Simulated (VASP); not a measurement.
RuRh under changes of volume

One of the cells (13.665 Å³/atom); the others are scaled copies at fixed shape and fractional positions:

```
Rh Ru
1.0
     2.71208    0.00000    0.00000
    -1.35604    2.34873    0.00000
     0.00000    0.00000    4.29043
Rh Ru
1 1
Direct
  0.66667 0.33333 0.00000
  0.00000 0.00000 0.50000
```

The cell comes from a database or a generator and needn't be the stable form of this composition.

```yaml
Program: VASP 6.6.1
Functional: r2SCAN
Potentials_or_basis: VASP PAW PBE potentials, release 64 (Rh_pv, Ru_pv)
Cutoff: 520 eV
k_mesh: 10 × 10 × 6
Occupations: fermi-dirac, width 0.05 eV
Spin: no spin polarisation
```

```tsv
volume (Å³/atom)	energy over the lowest point (meV/atom)	pressure (GPa)
13.118	23.16	14.1
13.392	?	?
13.665	0.00	0.0
13.938	5.01	-5.8
14.212	19.44	-11.0
```

**Question.** What does the run at 13.392 Å³/atom give?

**Answer.** Energy over the lowest point 5.61 meV/atom; pressure 6.6 GPa.

Worked out: A Birch-Murnaghan fit of order 2 (a polynomial in V^(-2/3)) to the other rows has its minimum at 13.67 Å³/atom with B0 = V·E''(V) = 310 GPa at fixed shape and positions, which overstates the stiffness. It gives 5.72 meV/atom at 13.392 Å³/atom, against the run's 5.61, and -dE/dV = 6.6 GPa, against 6.6.

Energies are extrapolated to zero smearing.

Caveats: the PAW data sets were made with another functional, which shifts forces and pressure a little.

Time and hardware: 5 timed runs behind this (r2SCAN equation of state; inputs of 2 atoms) took 54 to 66 s of wall time each (median 58 s), on one MPI rank of Intel Xeon 6975P-C (Granite Rapids). Launch command: `mpirun -np 1 vasp_std > vasp.out`. The hosts were shared with other jobs.
